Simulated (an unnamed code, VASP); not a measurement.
# CuF2 (CuF2 monolayer) in two plane-wave programs, part 2 of 3

Aim: how closely do two programs agree when they are given the same cell, functional and k mesh? The cell is taken from a series of runs on this material, whose earlier steps may have relaxed, scaled, displaced or heated it; both programs get it as it stands.

VASP 6.6.1 and the unnamed code.

So far: Set-up; the unnamed code: single point, LDA, DFT+U, pair 1.

### Step 3. VASP: single point, LDA, DFT+U, pair 1

Level of this step: LDA, DFT+U (Cu d 1.5 eV), spin-polarised from a ferromagnetic start; plane waves and PAW (Cu, F) (VASP).

The same cell, functional (in two slightly different forms), mesh and smearing now go to VASP, with its own data sets.

Lines of VASP's logs that name or quote its potential files are left out.

Contents of INCAR:

```
SYSTEM = CuF2
PREC = Accurate
ENCUT = 520
EDIFF = 1E-06
NELM = 200
ISMEAR = -1
SIGMA = 0.05
LREAL = .FALSE.
ALGO = Normal
GGA = PW92
NBANDS = 52
ISPIN = 2
MAGMOM = 0.13 0.13 0.13 0.01 0.01 0.01 0.01 0.01 0.01
LDAU = .TRUE.
LDAUTYPE = 2
LDAUL = 2 -1
LDAUU = 1.5 0
LDAUJ = 0 0
LDAUPRINT = 1
LASPH = .TRUE.
LMAXMIX = 4
LORBIT = 11
LWAVE = .FALSE.
LCHARG = .FALSE.
ISIF = 2
GGA_COMPAT = .FALSE.
KPAR = 2
```

Contents of POSCAR:

```
CuF2
1.0
    3.7327980000      3.7327980000      0.0000000000
    0.0000000000     11.1983940000      0.0000000000
    0.0000000000      0.0000000000     15.0000000000
Cu F
3 6
Direct
    0.0000000000      0.0000000000      0.5000000000
    0.0000000000      0.3333333333      0.5000000000
    0.0000000000      0.6666666667      0.5000000000
    0.5000000000      0.8333333333      0.5000000000
    0.5000000000      0.1666666667      0.5000000000
    0.5000000000      0.5000000000      0.5000000000
    0.0000000000      0.1666666667      0.5000000000
    0.0000000000      0.5000000000      0.5000000000
    0.0000000000      0.8333333333      0.5000000000
```

Contents of KPOINTS:

```
Automatic mesh
0
Gamma
9 6 1
0 0 0
```

Potentials, in the order of the species: Cu and F (LDA family, release 64).

On the command line:

```console
> mpirun -np 2 vasp_std
```

Numbers of over 12 decimals in the logs are rounded to 6 here.

Log:

```text
[banner, memory and clock lines left out]
running    2 mpi-ranks, on    1 nodes
 distrk:  each k-point on    1 cores,    2 groups
 distr:  one band on    1 cores,    1 groups

 POSCAR found type information on POSCAR CuF
 POSCAR found :  2 types and       9 ions
|                                                                             |
|               ----> ADVICE to this user running VASP <----                  |
|                                                                             |
|     You enforced a specific xc type in the INCAR file but a different       |
|     [... a line on the potential file left out ...]
|     I HOPE YOU KNOW WHAT YOU ARE DOING!                                     |
|                                                                             |

 LDA part: xc-table for (Slater(with rela. corr.)+PW92), standard interpolation
 POSCAR, INCAR and KPOINTS ok, starting setup
 FFT: planning ... GRIDC
 FFT: planning ... GRID_SOFT
 FFT: planning ... GRID
 WAVECAR not read
 entering main loop
       N       E                     dE             d eps       ncg     rms          rms(c)
DAV:   1     0.842341909580E+03    0.84234E+03   -0.27583E+04  4160   0.117E+03
DAV:   2     0.141736945005E+03   -0.70060E+03   -0.61438E+03  5004   0.308E+02
DAV:   3    -0.365962612853E+02   -0.17833E+03   -0.17490E+03  6164   0.182E+02
DAV:   4    -0.469440590406E+02   -0.10348E+02   -0.10316E+02  5896   0.579E+01
DAV:   5    -0.470702522692E+02   -0.12619E+00   -0.12613E+00  6080   0.770E+00    0.186E+01
DAV:   6    -0.397234809095E+02    0.73468E+01   -0.57382E+01  6648   0.101E+02    0.993E+00
DAV:   7    -0.382027792707E+02    0.15207E+01   -0.81246E+00  6016   0.768E+01    0.386E+00
DAV:   8    -0.381358469630E+02    0.66932E-01   -0.17167E+00  6288   0.881E+00    0.177E+00
DAV:   9    -0.380297126618E+02    0.10613E+00   -0.15669E-01  6256   0.661E+00    0.326E-01
DAV:  10    -0.380342866827E+02   -0.45740E-02   -0.45903E-02  6028   0.216E+00    0.249E-01
DAV:  11    -0.380365140467E+02   -0.22274E-02   -0.60847E-03  5792   0.615E-01    0.122E-01
DAV:  12    -0.380378606161E+02   -0.13466E-02   -0.91654E-04  5452   0.503E-01    0.114E-01
DAV:  13    -0.380390628371E+02   -0.12022E-02   -0.12009E-03  5496   0.237E-01    0.624E-02
DAV:  14    -0.380406261475E+02   -0.15633E-02   -0.53423E-04  5680   0.275E-01    0.669E-02
[...]
DAV:  22    -0.380429570938E+02   -0.60279E-06   -0.23976E-05  5680   0.856E-02    0.967E-03
DAV:  23    -0.380429724210E+02   -0.15327E-04   -0.12009E-05  4992   0.745E-02    0.649E-03
DAV:  24    -0.380429959340E+02   -0.23513E-04   -0.50745E-06  4288   0.458E-02    0.466E-03
DAV:  25    -0.380430156810E+02   -0.19747E-04   -0.36957E-06  4144   0.442E-02    0.297E-03
DAV:  26    -0.380430339700E+02   -0.18289E-04   -0.35072E-06  4000   0.188E-02    0.147E-03
DAV:  27    -0.380430384130E+02   -0.44430E-05   -0.70415E-07  3468   0.637E-03    0.982E-04
DAV:  28    -0.380430399250E+02   -0.15120E-05   -0.15463E-07  3112   0.259E-03    0.583E-04
DAV:  29    -0.380430404967E+02   -0.57167E-06   -0.43598E-08  3196   0.329E-03
   1 F= -.38043040E+02 E0= -.38031036E+02  d E =-.240097E-01  mag=     0.8922
```

Hardware: 2 MPI ranks of Intel Xeon 6975P-C (Granite Rapids), shared host.

OUTCAR, selected parts (step 3):

```text
ion  position               nearest neighbor table
   1  0.000  0.000  0.500-   4 1.87   5 1.87   9 1.87   7 1.87
   2  0.000  0.333  0.500-   7 1.87   5 1.87   6 1.87   8 1.87
   3  0.000  0.667  0.500-   9 1.87   6 1.87   4 1.87   8 1.87
   4  0.500  0.833  0.500-   3 1.87   1 1.87
   5  0.500  0.167  0.500-   1 1.87   2 1.87
   6  0.500  0.500  0.500-   2 1.87   3 1.87
   7  0.000  0.167  0.500-   2 1.87   1 1.87
   8  0.000  0.500  0.500-   2 1.87   3 1.87
   9  0.000  0.833  0.500-   3 1.87   1 1.87

  LATTYP: Found a base centered orthorhombic cell.
 ALAT       =     5.2789735572
 B/A-ratio  =     3.0000000000
 C/A-ratio  =     2.8414614768

 Subroutine GETGRP returns: Found  8 space group operations
 (whereof  8 operations were pure point group operations)

The static configuration has the point symmetry D_2h.

 Found     20 irreducible k-points:

   k-points           NKPTS =     20   k-points in BZ     NKDIM =     20   number of bands    NBANDS=     52

   dimension x,y,z NGX =    40 NGY =   84 NGZ =  112
   dimension x,y,z NGXF=    80 NGYF=  168 NGZF=  224

   ENCUT  =  520.0 eV  38.22 Ry    6.18 a.u.   9.82 20.82 27.89*2*pi/ulx,y,z

   NELECT =      75.0000    total number of electrons

 k-points in reciprocal lattice and weights: Automatic mesh
   0.00000000  0.00000000  0.00000000       0.019
   0.11111111  0.00000000  0.00000000       0.074
   0.22222222  0.00000000  0.00000000       0.074
   0.33333333  0.00000000  0.00000000       0.037
   0.44444444  0.00000000  0.00000000       0.074
   0.00000000  0.16666667  0.00000000       0.037
   0.11111111  0.16666667  0.00000000       0.037
   0.22222222  0.16666667  0.00000000       0.074
   0.33333333  0.16666667  0.00000000       0.074
[...]
0.00000000  0.50000000  0.00000000       0.019
   0.33333333  0.50000000  0.00000000       0.037

atom =   1  type =  1  l = 2

 onsite density matrix

spin component  1

  0.9812  0.0000 -0.0000 -0.0000  0.0000
  0.0000  0.9730  0.0000 -0.0000 -0.0000
 -0.0000  0.0000  0.9490 -0.0000  0.0000
 -0.0000 -0.0000 -0.0000  0.9730  0.0000
  0.0000 -0.0000  0.0000  0.0000  0.8175

spin component  2

  0.9809 -0.0000 -0.0000 -0.0000 -0.0000
 -0.0000  0.9725  0.0000  0.0000  0.0000
 -0.0000  0.0000  0.9442  0.0000  0.0000
 -0.0000  0.0000  0.0000  0.9725 -0.0000
 -0.0000  0.0000  0.0000 -0.0000  0.5938

 occupancies and eigenvectors

  o =  0.5938  v =  0.0000  0.0000  0.0000  0.0000  0.0000 -0.0000 -0.0000  0.0000  0.0000 -1.0000      0.0000  0.0000  0.0000  0.0000  0.0000  0.0000  0.0000  0.0000  0.0000  0.0000
  o =  0.8175  v = -0.0000  0.0000 -0.0000  0.0000  1.0000  0.0000  0.0000  0.0000  0.0000  0.0000      0.0000  0.0000  0.0000  0.0000  0.0000  0.0000  0.0000  0.0000  0.0000  0.0000
  o =  0.9442  v =  0.0000  0.0000  0.0000  0.0000  0.0000  0.0000 -0.0000  1.0000  0.0000  0.0000      0.0000  0.0000  0.0000  0.0000  0.0000  0.0000  0.0000  0.0000  0.0000  0.0000
  o =  0.9490  v = -0.0000 -0.0000 -1.0000 -0.0000 -0.0000  0.0000  0.0000  0.0000  0.0000  0.0000      0.0000  0.0000  0.0000  0.0000  0.0000  0.0000  0.0000  0.0000  0.0000  0.0000
  o =  0.9725  v =  0.0000  0.0000  0.0000  0.0000  0.0000  0.0000  0.7071  0.0000 -0.7071 -0.0000      0.0000  0.0000  0.0000  0.0000  0.0000  0.0000  0.0000  0.0000  0.0000  0.0000
  o =  0.9725  v =  0.0000  0.0000  0.0000  0.0000  0.0000 -0.0000 -0.7071 -0.0000 -0.7071  0.0000      0.0000  0.0000  0.0000  0.0000  0.0000  0.0000  0.0000  0.0000  0.0000  0.0000
  o =  0.9730  v = -0.0000  0.7071 -0.0000  0.7071 -0.0000  0.0000  0.0000  0.0000  0.0000  0.0000      0.0000  0.0000  0.0000  0.0000  0.0000  0.0000  0.0000  0.0000  0.0000  0.0000
  o =  0.9730  v = -0.0000  0.7071 -0.0000 -0.7071 -0.0000  0.0000  0.0000  0.0000  0.0000  0.0000      0.0000  0.0000  0.0000  0.0000  0.0000  0.0000  0.0000  0.0000  0.0000  0.0000
  o =  0.9809  v =  0.0000  0.0000  0.0000  0.0000  0.0000 -1.0000  0.0000  0.0000  0.0000  0.0000      0.0000  0.0000  0.0000  0.0000  0.0000  0.0000  0.0000  0.0000  0.0000  0.0000
  o =  0.9812  v = -1.0000 -0.0000  0.0000  0.0000 -0.0000  0.0000  0.0000  0.0000  0.0000  0.0000      0.0000  0.0000  0.0000  0.0000  0.0000  0.0000  0.0000  0.0000  0.0000  0.0000

atom =   2  type =  1  l = 2

 onsite density matrix

spin component  1

  0.9812 -0.0000 -0.0000  0.0000  0.0000
 -0.0000  0.9730 -0.0000 -0.0000 -0.0000
 -0.0000 -0.0000  0.9490 -0.0000 -0.0000
  0.0000 -0.0000 -0.0000  0.9730  0.0000
  0.0000 -0.0000 -0.0000  0.0000  0.8175

spin component  2

  0.9809  0.0000 -0.0000  0.0000  0.0000
[...]
o =  0.9725  v =  0.0000  0.0000  0.0000  0.0000  0.0000  0.0000 -0.7071  0.0000  0.7071  0.0000      0.0000  0.0000  0.0000  0.0000  0.0000  0.0000  0.0000  0.0000  0.0000  0.0000
  o =  0.9725  v =  0.0000  0.0000  0.0000  0.0000  0.0000  0.0000 -0.7071  0.0000 -0.7071  0.0000      0.0000  0.0000  0.0000  0.0000  0.0000  0.0000  0.0000  0.0000  0.0000  0.0000
  o =  0.9730  v =  0.0000  0.7071  0.0000  0.7071  0.0000  0.0000  0.0000  0.0000  0.0000  0.0000      0.0000  0.0000  0.0000  0.0000  0.0000  0.0000  0.0000  0.0000  0.0000  0.0000
  o =  0.9730  v =  0.0000 -0.7071 -0.0000  0.7071 -0.0000  0.0000  0.0000  0.0000  0.0000  0.0000      0.0000  0.0000  0.0000  0.0000  0.0000  0.0000  0.0000  0.0000  0.0000  0.0000
  o =  0.9809  v =  0.0000  0.0000  0.0000  0.0000  0.0000 -1.0000 -0.0000  0.0000 -0.0000  0.0000      0.0000  0.0000  0.0000  0.0000  0.0000  0.0000  0.0000  0.0000  0.0000  0.0000
  o =  0.9812  v = -1.0000 -0.0000  0.0000  0.0000  0.0000  0.0000  0.0000  0.0000  0.0000  0.0000      0.0000  0.0000  0.0000  0.0000  0.0000  0.0000  0.0000  0.0000  0.0000  0.0000

 average (electrostatic) potential at core
       1 -76.5631       2 -76.5631       3 -76.5631       4 -83.5235       5 -83.5235
       6 -83.5235       7 -83.5235       8 -83.5235       9 -83.5235

 E-fermi :  -5.5845

 spin component 1
 k-point     1 :       0.0000    0.0000    0.0000
  band No.  band energies     occupation
    ...
     33      -6.7630      1.00000
     34      -6.7589      1.00000
     35      -6.7589      1.00000
     36      -6.6249      1.00000
     37      -6.6249      1.00000
     38      -4.9725      0.00000
     39      -4.9725      0.00000
     40      -1.4388      0.00000
     41       0.5420      0.00000
     42       1.3158      0.00000
    ...

 k-point     2 :       0.1111    0.0000    0.0000
  band No.  band energies     occupation
    ...
     33      -6.8358      1.00000
     34      -6.6957      1.00000
     35      -6.6684      1.00000
     36      -6.6558      1.00000
     37      -6.4749      1.00000
     38      -5.5242      0.23030
     39      -4.6712      0.00000
     40      -1.2207      0.00000
     41       0.6393      0.00000
     42       0.7870      0.00000
    ...

 k-point     3 :       0.2222    0.0000    0.0000
  band No.  band energies     occupation
    ...
     34      -6.6957      1.00000
     35      -6.6759      1.00000
     36      -6.6558      1.00000
     37      -6.4749      1.00000
     38      -6.1212      0.99998
     39      -4.6712      0.00000
     40      -0.6168      0.00000
     41       0.3744      0.00000
     42       0.9218      0.00000
     43       1.4248      0.00000
    ...

 k-point     4 :       0.3333    0.0000    0.0000
  band No.  band energies     occupation
    ...
     34      -6.6779      1.00000
     35      -6.6779      1.00000
     36      -6.6249      1.00000
     37      -6.3855      1.00000
     38      -6.3855      1.00000
     39      -4.9725      0.00000
     40       0.2378      0.00000
     41       0.2378      0.00000
     42       1.3529      0.00000
     43       1.3529      0.00000
    ...

 k-point     5 :       0.4444    0.0000    0.0000
  band No.  band energies     occupation
    ...
     34      -6.6684      1.00000
     35      -6.6492      1.00000
     36      -6.4807      1.00000
     37      -6.2038      1.00000
     38      -6.1212      0.99998
     39      -5.5242      0.23031
     40       0.3744      0.00000
     41       0.7870      0.00000
     42       1.1057      0.00000
     43       1.4248      0.00000
    ...

 k-point     6 :       0.0000    0.1667    0.0000
  band No.  band energies     occupation
    ...
     33      -6.8913      1.00000
     34      -6.7596      1.00000
     35      -6.6657      1.00000
     36      -6.5941      1.00000
     37      -6.5269      1.00000
     38      -5.4504      0.06404
     39      -4.5791      0.00000
     40      -1.3293      0.00000
     41       0.5908      0.00000
     42       0.7121      0.00000
    ...

  Total       -7.7050505     -7.7050505     -0.2723806      0.0008604      0.0000000      0.0000000
  in kB      -19.6881351    -19.6881351     -0.6959937      0.0021986      0.0000000      0.0000000
  external PRESSURE =     -13.3574213 kB  Pullay stress =       0.0000000 kB

  energy-cutoff  :      520.00
  volume of cell :      627.02
      direct lattice vectors                 reciprocal lattice vectors
     3.732798000  3.732798000  0.000000000     0.267895557  0.000000000  0.000000000
     0.000000000 11.198394000  0.000000000    -0.089298519  0.089298519  0.000000000
     0.000000000  0.000000000 15.000000000     0.000000000  0.000000000  0.066666667

 POSITION                                       TOTAL-FORCE (eV/Angst)
 -----------------------------------------------------------------------------------
      0.00000      0.00000      7.50000         0.000000      0.000000      0.000000
      0.00000      3.73280      7.50000         0.000000      0.000000      0.000000
      0.00000      7.46560      7.50000        -0.000000      0.000000     -0.000000
      1.86640     11.19839      7.50000         0.000000      0.000000     -0.000000
      1.86640      3.73280      7.50000        -0.000000     -0.000000      0.000000
      1.86640      7.46560      7.50000         0.000000      0.000000     -0.000000
      0.00000      1.86640      7.50000         0.000000     -0.000000     -0.000000
      0.00000      5.59920      7.50000         0.000000      0.000000     -0.000000
      0.00000      9.33199      7.50000         0.000000      0.000000      0.000000
 -----------------------------------------------------------------------------------
    total drift:                                0.000000      0.000000      0.000000

  FREE ENERGIE OF THE ION-ELECTRON SYSTEM (eV)
  ---------------------------------------------------
  free  energy   TOTEN  =       -38.0430404967 eV

  energy  without entropy=      -38.0190308449  energy(sigma->0) =      -38.03103567

 total charge
# of ion       s       p       d       tot
------------------------------------------
    1        0.324   0.353   9.137   9.815
    2        0.324   0.353   9.137   9.815
    3        0.324   0.353   9.137   9.815
    4        1.725   4.320   0.000   6.045
    5        1.725   4.320   0.000   6.045
    6        1.725   4.320   0.000   6.045
    7        1.725   4.320   0.000   6.045
    8        1.725   4.320   0.000   6.045
    9        1.725   4.320   0.000   6.045
--------------------------------------------------
tot         11.319  26.981  27.412  65.712

 magnetization (x)
# of ion       s       p       d       tot
------------------------------------------
    1        0.009   0.004   0.230   0.243
    2        0.009   0.004   0.230   0.243
    3        0.009   0.004   0.230   0.243
    4        0.003   0.022   0.000   0.025
    5        0.003   0.022   0.000   0.025
    6        0.003   0.022   0.000   0.025
    7        0.003   0.022   0.000   0.025
    8        0.003   0.022   0.000   0.025
    9        0.003   0.022   0.000   0.025
--------------------------------------------------
tot          0.042   0.143   0.690   0.875

[... 6 further parts left out ...]
```

### Step 4. Comparison

Known differences besides the potentials themselves: VASP starts from the moments at which the unnamed code ended; U acts on the PAW sphere in VASP and on atomic orbitals in the unnamed code, so only states and trends compare; the data sets hold 99 valence electrons in the unnamed code (on its default PAW (the set named soft_2) files) and 75 in VASP; the cutoff is 420 eV in the unnamed code and 520 eV in VASP; VASP's log shows a relativistic correction to its local exchange, the unnamed code's none; site moments are counted in spheres of each program's own size. Total energies have different zeros and are not compared.

Compared:

```tsv
quantity	unnamed code	VASP	difference
total moment (μB)	0.52	0.89	-0.37
moment on Cu1 (μB)	0.13	0.24	-0.11
moment on Cu2 (μB)	0.13	0.24	-0.11
moment on Cu3 (μB)	0.13	0.24	-0.11
```

Where the cell holds vacuum, a pressure given here is an average over it and none of the material. The two runs ended with unlike total or site moments, perhaps in different magnetic states; the other differences may follow from that, so they don't measure the programs' precision.

### Step 5. The unnamed code: single point, LDA, DFT+U, pair 2

With cell and atoms fixed, the geometry can't cause a difference; cores, projectors, grids and the points listed under the comparison can.

The cell is taken from a series of runs on this material, whose earlier steps may have relaxed, scaled, displaced or heated it; both programs get it as it stands.

Contents of input.yaml:

```yaml
crystal:
  lattice:
    - [3.732798, 3.732798, 0.0]
    - [0.0, 11.198394, 0.0]
    - [0.0, 0.0, 15.0]
  atoms:
    - { symbol: Cu, position: [0.0, 0.0, 0.5], spin: 1.0 }
    - { symbol: Cu, position: [0.0, 0.333333333, 0.5], spin: 1.0 }
    - { symbol: Cu, position: [0.0, 0.666666667, 0.5], spin: 1.0 }
    - { symbol: F, position: [0.5, 0.833333333, 0.5] }
    - { symbol: F, position: [0.5, 0.166666667, 0.5] }
    - { symbol: F, position: [0.5, 0.5, 0.5] }
    - { symbol: F, position: [0.0, 0.166666667, 0.5] }
    - { symbol: F, position: [0.0, 0.5, 0.5] }
    - { symbol: F, position: [0.0, 0.833333333, 0.5] }
magnetization:
  spin_polarized: true
kpoints:
  mp_grid: { grid: [9, 6, 1] }
hamiltonian:
  xc: lda
  hubbard:
    sites:
      - { species: Cu, l: d, u_eff: 3.0 }
      - { site: 0, l: d, u_eff: 3.0, starting_ns: [{ spin: up, occupation_matrix: cu1_major }, { spin: down, occupation_matrix: cu1_minor }] }
      - { site: 1, l: d, u_eff: 3.0, starting_ns: [{ spin: up, occupation_matrix: cu1_major }, { spin: down, occupation_matrix: cu1_minor }] }
      - { site: 2, l: d, u_eff: 3.0, starting_ns: [{ spin: up, occupation_matrix: cu1_major }, { spin: down, occupation_matrix: cu1_minor }] }
    projectors: ortho-atomic
    occupation_matrices:
      cu1_major:
        matrix:
          - [0.98, 0.0, 0.0, 0.0, 0.0]
          - [0.0, 0.996, 0.0, 0.0, 0.0]
          - [0.0, 0.0, 0.996, 0.0, 0.0]
          - [0.0, 0.0, 0.0, 0.923, 0.0]
          - [0.0, 0.0, 0.0, 0.0, 0.995]
      cu1_minor:
        matrix:
          - [0.977, 0.0, 0.0, 0.0, 0.0]
          - [0.0, 0.997, 0.0, 0.0, 0.0]
          - [0.0, 0.0, 0.997, 0.0, 0.0]
          - [0.0, 0.0, 0.0, 0.427, 0.0]
          - [0.0, 0.0, 0.0, 0.0, 0.995]
scf:
  occupations: { method: fermi_dirac, width: 0.05 }
output:
  eigenvalues: true
```

On the command line:

```console
> dft run input.yaml --threads 4 --pin off --max-ram 8192MiB --backend cpu --events-out ev --progress --plain --runs-dir out
```

Log:

```text
[...]
Crystal: 9 atoms, lattice volume = 627.020 Å³
Basis set: ecut = 420 eV, 12229 PW (Γ)
Bands: 62, of which v1, the nominal top of the filled ones, is band 50 counted from 1 (49 counted from 0)
Symmetry: 24 space group operations
[...]
k-points: 20 of 54
[...]
Starting moments: Σ|m| = 3 μB on 3 of 9 sites
[...]
k-point 1 ↑: bands = [... 46 lower, -6.4987, -6.4086, -6.3161, -5.4591, -4.5479, -0.6643, 1.3167, 1.3982, ... 8 higher]
  k-point 2 ↑: bands = [... 46 lower, -6.3871, -6.2829, -6.2586, -5.9777, -4.2689, -0.3497, 0.7176, 1.4571, ... 8 higher]
  k-point 19 ↓: bands = [... 46 lower, -6.0102, -6.0102, -4.1995, -4.1995, -4.1942, 0.7885, 1.9817, 2.0228, ... 8 higher]
Occupation matrices written to <dir>
[key lines of the parts left out:]
SCF converged after 15 iterations
Magnetization: 2.1169 μB (50.5584 up, 48.4416 down)
Free energy (F): -24422.123069 eV
Fermi energy:    -4.904357 eV
```

Elapsed: 42 s, on 4 threads of Arm Neoverse V2, shared host; peak memory 2 GiB.

(Part 2 of 3 ends here.)

[Lines on the potential files, build, host, timing and source positions are cut from VASP's logs without a mark.]

[Logs are printed without paths, hosts, clocks, repeated set-up lines and the standing remarks that a program may print on its own settings, such as how far it seeks lower states.]

[Hosts, paths, dates, database ids (printed as entryN), source tags and the programs' standing remarks are cut or masked in the printed files.]

[VASP runs that did not converge can be left out without a line of their own.]
